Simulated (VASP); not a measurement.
# NaAu2 (Fd-3m) in VASP: a series of runs

The runs below take NaAu2 through single point, with r2SCAN.

Program: VASP 6.6.1. These are calculated values, not measurements. Logs are shortened: lines on timing, memory, paths and dates and some standing lists are left out, and cuts for length are marked.

## Step 1: The cell of the first run

The structure is cubic, space group Fd-3m (No. 227). The conventional cell has a = 7.741 Å, b = 7.741 Å, c = 7.741 Å, α = 90.00°, β = 90.00°, γ = 90.00°. Within 4.2 Å of Na (site symmetry -43m) lie 12 Au at 3.21 Å and 4 Na at 3.35 Å. Au (site symmetry -3m) has 6 Au at 2.74 Å and 6 Na at 3.21 Å within 3.6 Å.

## Step 2: Single point, r2SCAN

Input file POSCAR:

```
NaAu2
1.0
    0.0000000000      3.8706729700      3.8706729700
    3.8706729700      0.0000000000      3.8706729700
    3.8706729700      3.8706729700      0.0000000000
Na Au
2 4
Direct
    0.0000000000      0.0000000000      0.0000000000
    0.2500000000      0.2500000000      0.2500000000
    0.6250000000      0.6250000000      0.6250000000
    0.1250000000      0.6250000000      0.6250000000
    0.6250000000      0.6250000000      0.1250000000
    0.6250000000      0.1250000000      0.6250000000
```

Input file INCAR.step1:

```
SYSTEM = NaAu2
PREC = Accurate
ENCUT = 520
ISMEAR = -1
SIGMA = 0.1
LREAL = .False.
LASPH = .True.
NELM = 80
NBANDS = 38
GGA = PE
ALGO = Normal
EDIFF = 1E-4
LWAVE = .True.
LCHARG = .False.
```

Input file INCAR.step2:

```
SYSTEM = NaAu2
PREC = Accurate
ENCUT = 520
EDIFF = 1E-6
ISMEAR = -1
SIGMA = 0.1
LREAL = .False.
LASPH = .True.
NELM = 80
ALGO = Normal
ISIF = 2
LWAVE = .False.
LCHARG = .False.
METAGGA = R2SCAN
LMIXTAU = .True.
NBANDS = 38
ISTART = 1
```

Input file KPOINTS:

```
regular mesh
0
Gamma
  8 8 8
  0 0 0
```

Potentials or basis: VASP PAW PBE potentials, release 64 (Na_pv, Au).

Launch:

```bash
$ cat potpaw_PBE.64/Na_pv/POTCAR potpaw_PBE.64/Au/POTCAR > POTCAR
$ cp INCAR.step1 INCAR
$ mpirun -np 1 vasp_std > vasp.out
$ cp INCAR.step2 INCAR
$ mpirun -np 1 vasp_std > vasp.out
```

OUTCAR:

```text
SYSTEM = NaAu2
   PREC = Accurate
   ENCUT = 520
   EDIFF = 1E-6
   ISMEAR = -1
   LREAL = .False.
   LASPH = .True.
   NELM = 80
   ISIF = 2
   METAGGA = R2SCAN
   ISTART = 1

 ion  position               nearest neighbor table
   1  0.000  0.000  0.000-
   2  0.250  0.250  0.250-
   3  0.625  0.625  0.625-   4 2.74   5 2.74   6 2.74   5 2.74   6 2.74   4 2.74
   4  0.125  0.625  0.625-   3 2.74   5 2.74   6 2.74   3 2.74   5 2.74   6 2.74
   5  0.625  0.625  0.125-   3 2.74   3 2.74   4 2.74   6 2.74   6 2.74   4 2.74
   6  0.625  0.125  0.625-   3 2.74   5 2.74   3 2.74   4 2.74   5 2.74   4 2.74

  LATTYP: Found a face centered cubic cell.
 ALAT       =     7.7413459400

  Lattice vectors:

 A1 = (   0.0000000000,   3.8706729700,   3.8706729700)
 A2 = (   3.8706729700,   0.0000000000,   3.8706729700)
 A3 = (   3.8706729700,   3.8706729700,   0.0000000000)

Analysis of symmetry for initial positions (statically):
=====================================================================
 Subroutine PRICEL returns:
 Original cell was already a primitive cell.

 Routine SETGRP: Setting up the symmetry group for a
 face centered cubic supercell.

 Subroutine GETGRP returns: Found 48 space group operations
 (whereof 24 operations were pure point group operations)
 out of a pool of 48 trial point group operations.

The static configuration has the point symmetry T_d .
 The point group associated with its full space group is O_h .

Analysis of symmetry for dynamics (positions and initial velocities):
=====================================================================
 Subroutine PRICEL returns:
 Original cell was already a primitive cell.

 Routine SETGRP: Setting up the symmetry group for a
 face centered cubic supercell.

 Subroutine GETGRP returns: Found 48 space group operations
 (whereof 24 operations were pure point group operations)
 out of a pool of 48 trial point group operations.

The dynamic configuration has the point symmetry T_d .
 The point group associated with its full space group is O_h .

 Subroutine INISYM returns: Found 48 space group operations
 (whereof 24 operations are pure point group operations),
 and found     1 'primitive' translations

----------------------------------------------------------------------------------------
[... 100 lines left out ...]
   NELM   =     80;   NELMIN=  2; NELMDL=  0     # of ELM steps
   EDIFF  = 0.1E-05   stopping-criterion for ELM
   LREAL  =      F    real-space projection
   EDIFFG = 0.1E-04   stopping-criterion for IOM
   NSW    =      0    number of steps for IOM
   IBRION =     -1    ionic relax: 0-MD 1-quasi-New 2-CG
   NFREE  =      0    steps in history (QN), initial steepest desc. (CG)
   ISIF   =      2    stress and relaxation
   ISYM   =      2    0-nonsym 1-usesym 2-fastsym
   POTIM  = 0.5000    time-step for ionic-motion
   TEBEG  =    0.0;   TEEND  =   0.0 temperature during run
   PSTRESS=    0.0 pullay stress
   NELECT =      58.0000    total number of electrons
   NUPDOWN=      -1.0000    fix difference up-down
   EMIN   =  10.00;   EMAX   =-10.00  energy-range for DOS
   EFERMI =   0.00;   METHOD = LEGACY
   ISMEAR =    -1;   SIGMA  =   0.10  broadening in eV -4-tet -1-fermi 0-gaus
   EFERMI_NEDOS =   21; number of points for ismear=-14 and -15
   IALGO  =     38    algorithm
   IMIX   =      4    mixing-type and parameters
     AMIX     =   0.40;   BMIX     =  1.00
     AMIX_MAG =   1.60;   BMIX_MAG =  1.00
  volume/ion in A,a.u.               =      19.33       130.45
  Fermi-wavevector in a.u.,A,eV,Ry     =   1.299434  2.455575 22.973841  1.688530
  Thomas-Fermi vector in A             =   2.430698
   LORBIT       =      0    0 simple, 1 ext, 2 COOP (PROOUT), +10 PAW based schemes
   METAGGA = R2SCAN    functional components
   LHFCALC =     F    Hartree Fock is set to
   AEXX    =    0.0000 exact exchange contribution
   IVDW    =     0    specifies the selected vdW correction
   LEPSILON=     F    determine dielectric tensor
   LRPA    =     F    only Hartree local field effects (RPA)
 non-spin polarized calculation
  energy-cutoff  :      520.00
  volume of cell :      115.98
 maximum number of plane-waves:      3150
 NGX is ok and might be reduce to    42
   NGX = 21   NGY = 21   NGZ = 21

 number of electron      58.0000031 magnetization

 Free energy of the ion-electron system (eV)
  ---------------------------------------------------
  ext. energy  EPLUGINS =         0.00000000
  ---------------------------------------------------
  free energy    TOTEN  =      -211.84272630 eV

  energy without entropy =     -211.79843478  energy(sigma->0) =     -211.82058054

 E-fermi :   5.9289     XC(G=0): -11.4009

 val. band max:        5.9058134534   @ k =  -0.1250   0.1250   0.0000
 cond. band min:       6.0892958698   @ k =   0.0000   0.0000   0.0000
 fundamental gap:      0.1834824164
 Fermi energy:         5.9289337338

 k-point     1 :       0.0000    0.0000    0.0000
  band No.  band energies     occupation
      1     -19.2624      2.00000
      2     -19.2619      2.00000
      3     -19.2619      2.00000
      4     -19.2348      2.00000
      5     -19.2343      2.00000
      6     -19.2343      2.00000
[... 973 lines left out ...]
     37      13.6153      0.00000
     38      14.9330      0.00000

 [... further k-points ...]

------------------------ aborting loop because EDIFF is reached ----------------------------------------

  FORCE on cell =-STRESS in cart. coord.  units (eV):
  Direction    XX          YY          ZZ          XY          YZ          ZX
  --------------------------------------------------------------------------------------
  -------------------------------------------------------------------------------------
  Total        2.8698712      2.8698712      2.8698712      0.0000000     -0.0000000      0.0000000
  in kB       39.6445553     39.6445553     39.6445553      0.0000000     -0.0000000      0.0000000
  external PRESSURE =      39.6445553 kB  Pullay stress =       0.0000000 kB

 VOLUME and BASIS-vectors are now :
 -----------------------------------------------------------------------------
  energy-cutoff  :      520.00
  volume of cell :      115.98
      direct lattice vectors                 reciprocal lattice vectors
     0.000000000  3.870672970  3.870672970    -0.129176503  0.129176503  0.129176503
     3.870672970  0.000000000  3.870672970     0.129176503 -0.129176503  0.129176503
     3.870672970  3.870672970  0.000000000     0.129176503  0.129176503 -0.129176503

 POSITION                                       TOTAL-FORCE (eV/Angst)
 -----------------------------------------------------------------------------------
      0.00000      0.00000      0.00000        -0.000000     -0.000000     -0.000000
      1.93534      1.93534      1.93534         0.000000      0.000000      0.000000
      4.83834      4.83834      4.83834         0.000000      0.000000     -0.000000
      4.83834      2.90300      2.90300         0.000000      0.000000     -0.000000
      2.90300      2.90300      4.83834         0.000000      0.000000     -0.000000
      2.90300      4.83834      2.90300         0.000000      0.000000     -0.000000
 -----------------------------------------------------------------------------------
    total drift:                                0.000000      0.000000      0.000000

  FREE ENERGIE OF THE ION-ELECTRON SYSTEM (eV)
  ---------------------------------------------------
  free  energy   TOTEN  =      -211.8427263049 eV

  energy  without entropy=     -211.7984347807  energy(sigma->0) =     -211.82058054
```

OUTCAR.step1:

```text
SYSTEM = NaAu2
   PREC = Accurate
   ENCUT = 520
   ISMEAR = -1
   LREAL = .False.
   LASPH = .True.
[... 1222 lines left out ...]
      4.83834      2.90300      2.90300        -0.000000     -0.000000      0.000000
      2.90300      2.90300      4.83834        -0.000000     -0.000000      0.000000
      2.90300      4.83834      2.90300        -0.000000     -0.000000      0.000000
 -----------------------------------------------------------------------------------
    total drift:                                0.000000      0.000000      0.000000

  FREE ENERGIE OF THE ION-ELECTRON SYSTEM (eV)
  ---------------------------------------------------
  free  energy   TOTEN  =       -17.5992529376 eV

  energy  without entropy=      -17.5532943819  energy(sigma->0) =      -17.57627366
```

OSZICAR.step1:

```text
N       E                     dE             d eps       ncg     rms          rms(c)
DAV:   1     0.537122670696E+03    0.53712E+03   -0.28629E+04  2220   0.167E+03
DAV:   2     0.232763682713E+02   -0.51385E+03   -0.48956E+03  2220   0.439E+02
DAV:   3    -0.180355122819E+02   -0.41312E+02   -0.39790E+02  2466   0.119E+02
DAV:   4    -0.191389413246E+02   -0.11034E+01   -0.10988E+01  2498   0.198E+01
DAV:   5    -0.191624814217E+02   -0.23540E-01   -0.23538E-01  2618   0.300E+00    0.150E+01
DAV:   6    -0.176762768987E+02    0.14862E+01   -0.49734E+00  2384   0.124E+01    0.988E+00
DAV:   7    -0.176210505788E+02    0.55226E-01   -0.11648E-01  2384   0.181E+00    0.529E+00
DAV:   8    -0.175991868028E+02    0.21864E-01   -0.13237E-02  2780   0.717E-01    0.102E-01
DAV:   9    -0.175992529376E+02   -0.66135E-04   -0.56088E-04  2396   0.167E-01
   1 F= -.17599253E+02 E0= -.17576274E+02  d E =-.459586E-01
```

It took 4.2 min on 1 thread of Intel Xeon 6975P-C (Granite Rapids), shared host; peak memory 0.34 GiB.

Results:

| Quantity | Value |
| --- | --- |
| Free energy | -211.8427 eV |
| Pressure | 4.0 GPa |
| Band gap on the k mesh | zero (bands 29 and 30 overlap by 2.10 eV) |

Levels at points of the mesh, in eV from the Fermi level:
```
           k point  band 27  band 28  band 29  band 30  band 31  band 32
(0.00, 0.00, 0.00)    -1.50     0.16     1.06     1.06     1.06     3.32
(0.50, 0.00, 0.00)    -3.20    -1.50     0.63     1.95     1.95     2.37
(0.50, 0.50, 0.00)    -3.24    -3.24     0.69     0.69     0.97     0.97
```

Caveat: the cell stands under pressure; the PAW data sets were made with another functional, which shifts forces and pressure a little; spin-orbit coupling is left out, which moves the levels of the heavy elements.

## Step 3: Single point, r2SCAN

This run uses another cell than the first one, of 19.73 Å³/atom.

Edit POSCAR of step 2 so:

```diff
@@ -2,5 +2,5 @@
 1.0
-    0.0000000000      3.8706729700      3.8706729700
-    3.8706729700      0.0000000000      3.8706729700
-    3.8706729700      3.8706729700      0.0000000000
+    0.0000000000      3.8973681100      3.8973681100
+    3.8973681100      0.0000000000      3.8973681100
+    3.8973681100      3.8973681100      0.0000000000
 Na Au
```

Input file INCAR.step1:

```
  PREC = Accurate
  ENCUT = 520
  ISMEAR = -1
  SIGMA = 0.1
  LREAL = False
  LASPH = True
  NELM = 100
  NBANDS = 38
  GGA = PE
  ALGO = Normal
  EDIFF = 1E-4
  LWAVE = True
  LCHARG = False
```

Input file INCAR.step2:

```
  PREC = Accurate
  ENCUT = 520
  EDIFF = 1E-6
  ISMEAR = -1
  SIGMA = 0.1
  LREAL = False
  LASPH = True
  NELM = 100
  ALGO = Normal
  ISIF = 2
  LWAVE = False
  LCHARG = False
  METAGGA = R2SCAN
  LMIXTAU = True
  NBANDS = 38
  ISTART = 1
```

Input file KPOINTS:

```
regular mesh
0
Gamma
  8 8 8
```

Potentials or basis: VASP PAW PBE potentials, release 64 (Na_pv, Au).

Launch:

```bash
$ cat potpaw_PBE.64/Na_pv/POTCAR potpaw_PBE.64/Au/POTCAR > POTCAR
$ cp INCAR.step1 INCAR
$ mpirun -np 1 vasp_std > vasp.out
$ cp INCAR.step2 INCAR
$ mpirun -np 1 vasp_std > vasp.out
```

Run time: 4 min. Hardware: 1 thread of Intel Xeon 6975P-C (Granite Rapids), shared host; peak memory 0.35 GiB.

It converged, with:

* Free energy: -211.8868 eV
* Pressure: 1.9 GPa
* Band gap on the k mesh: zero (bands 29 and 30 overlap by 2.13 eV)

Levels at points of the mesh, in eV from the Fermi level:
```tsv
k point	band 25	band 26	band 27	band 28	band 29	band 30	band 31	band 32	band 33	band 34
(0.00, 0.00, 0.00)	-1.53	-1.53	-1.53	0.19	1.09	1.09	1.09	3.32	3.32	3.93
(0.50, 0.00, 0.00)	-3.29	-3.17	-3.17	-1.53	0.64	1.96	1.96	2.28	2.28	6.15
(0.50, 0.50, 0.00)	-3.30	-3.30	-3.21	-3.21	0.64	0.64	0.97	0.97	7.71	7.71
```

Caveat: the PAW data sets were made with another functional, which shifts forces and pressure a little; spin-orbit coupling is left out, which moves the levels of the heavy elements.

## Step 4: Single point, r2SCAN

This run uses another cell than the first one, of 20.14 Å³/atom.

Edit POSCAR of step 3 so:

```diff
@@ -2,5 +2,5 @@
 1.0
-    0.0000000000      3.8973681100      3.8973681100
-    3.8973681100      0.0000000000      3.8973681100
-    3.8973681100      3.8973681100      0.0000000000
+    0.0000000000      3.9237024800      3.9237024800
+    3.9237024800      0.0000000000      3.9237024800
+    3.9237024800      3.9237024800      0.0000000000
 Na Au
```

Input file INCAR.step1:

```
SYSTEM = NaAu2
ALGO = Normal
EDIFF = 1E-4
ENCUT = 520
GGA = PE
ISMEAR = -1
LASPH = .TRUE.
LCHARG = .FALSE.
LREAL = .FALSE.
LWAVE = .TRUE.
NBANDS = 38
NELM = 100
PREC = Accurate
SIGMA = 0.1
```

Input file INCAR.step2:

```
SYSTEM = NaAu2
ALGO = Normal
EDIFF = 1E-6
ENCUT = 520
ISIF = 2
ISMEAR = -1
ISTART = 1
LASPH = .TRUE.
LCHARG = .FALSE.
LMIXTAU = .TRUE.
LREAL = .FALSE.
LWAVE = .FALSE.
METAGGA = R2SCAN
NBANDS = 38
NELM = 100
PREC = Accurate
SIGMA = 0.1
```

Input file KPOINTS:

```
k-points
0
G
  8 8 8
  0 0 0
```

Launch:

```bash
$ cat potpaw_PBE.64/Na_pv/POTCAR potpaw_PBE.64/Au/POTCAR > POTCAR
$ cp INCAR.step1 INCAR
$ mpirun -np 1 vasp_std > vasp.out
$ cp INCAR.step2 INCAR
$ mpirun -np 1 vasp_std > vasp.out
```

Wall time 4.2 min (1 thread of Intel Xeon 6975P-C (Granite Rapids), shared host); peak memory 0.34 GiB.

The run converged. Its results:

| Item | Value |
| --- | --- |
| Free energy | -211.9018 eV |
| Pressure | 0.1 GPa |
| Band gap on the k mesh | zero (bands 29 and 30 overlap by 2.16 eV) |

Levels at points of the mesh, in eV from the Fermi level:
```csv
k point,band 25,band 26,band 27,band 28,band 29,band 30,band 31,band 32,band 33,band 34
"(0.00, 0.00, 0.00)",-1.56,-1.56,-1.56,0.22,1.12,1.12,1.12,3.33,3.33,3.80
"(0.50, 0.00, 0.00)",-3.26,-3.14,-3.14,-1.56,0.64,1.96,1.96,2.20,2.20,6.06
"(0.50, 0.50, 0.00)",-3.27,-3.27,-3.18,-3.18,0.59,0.59,0.96,0.97,7.59,7.59
```

Caveat: the PAW data sets were made with another functional, which shifts forces and pressure a little; spin-orbit coupling is left out, which moves the levels of the heavy elements.

## Step 5: The runs side by side

| cell | gap on the mesh (eV) | pressure (GPa) |
| --- | --- | --- |
| a = 5.474 Å, angles 60.0°, 6 atoms | none | 4.0 |
| a = 5.512 Å, angles 60.0°, 6 atoms | none | 1.9 |
| a = 5.549 Å, angles 60.0°, 6 atoms | none | 0.1 |

Alike in all rows: task single point; level r2SCAN; potentials or basis VASP PAW PBE potentials, release 64 (Na_pv, Au); no spin polarisation; k mesh 8 × 8 × 8; cutoff (eV) 520; smearing fermi-dirac 0.1 eV.

Caveats: the PAW data sets were made with another functional, which shifts forces and pressure a little; spin-orbit coupling is left out, which moves the levels of the heavy elements; the cell stands under pressure (at least some runs).

Total energies depend on the potentials used, so only differences within one code and one set of settings carry meaning.
